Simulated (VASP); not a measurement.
Cost and result of VASP (PAW) for the bulk modulus of Al (fcc). Static lattice, third-order Birch-Murnaghan fit over five volumes. The cost counts the five points of the equation of state, each on the mesh and cut-off of its row, so the ratios hold those differences too. With PBE it took about 30 core-seconds. Costs are core time on shared hosts, one run each; read them as rough ratios.

Measured: 80.8 GPa at 0 K (as given by H. Levämäki et al., Physical Review B (2014), arXiv:1402.3671; corrected for temperature and zero-point phonon effects).

```csv
level,k-mesh,cut-off (eV),bulk modulus (GPa),error (%),cost over PBE
revPBE,15×15×15,520,77.1,-4.6,within a factor of 2
PBE,15×15×15,520,78.5,-2.8,reference
LDA,16×16×16,520,___,___,within a factor of 2
PBE-D3 (zero damping),16×16×16,520,84.4,+4.4,within a factor of 2
PBEsol,16×16×16,520,84.0,+3.9,within a factor of 2
optB86b-vdW,16×16×16,520,78.7,-2.6,about 2 times
TPSS,16×16×16,520,87.1,+7.8,about 10 times
SCAN,16×16×16,520,___,___,___
```

Complete the blanks.

- LDA, bulk modulus (GPa): 86.0
- LDA, error (%): +6.4
- SCAN, bulk modulus (GPa): 80.9
- SCAN, error (%): +0.1
- SCAN, cost over PBE: about 20 times

Left out are levels that failed, ran on another kind of processor or have no fit band path; at most nine are shown.

The compound is Al in the fcc structure.
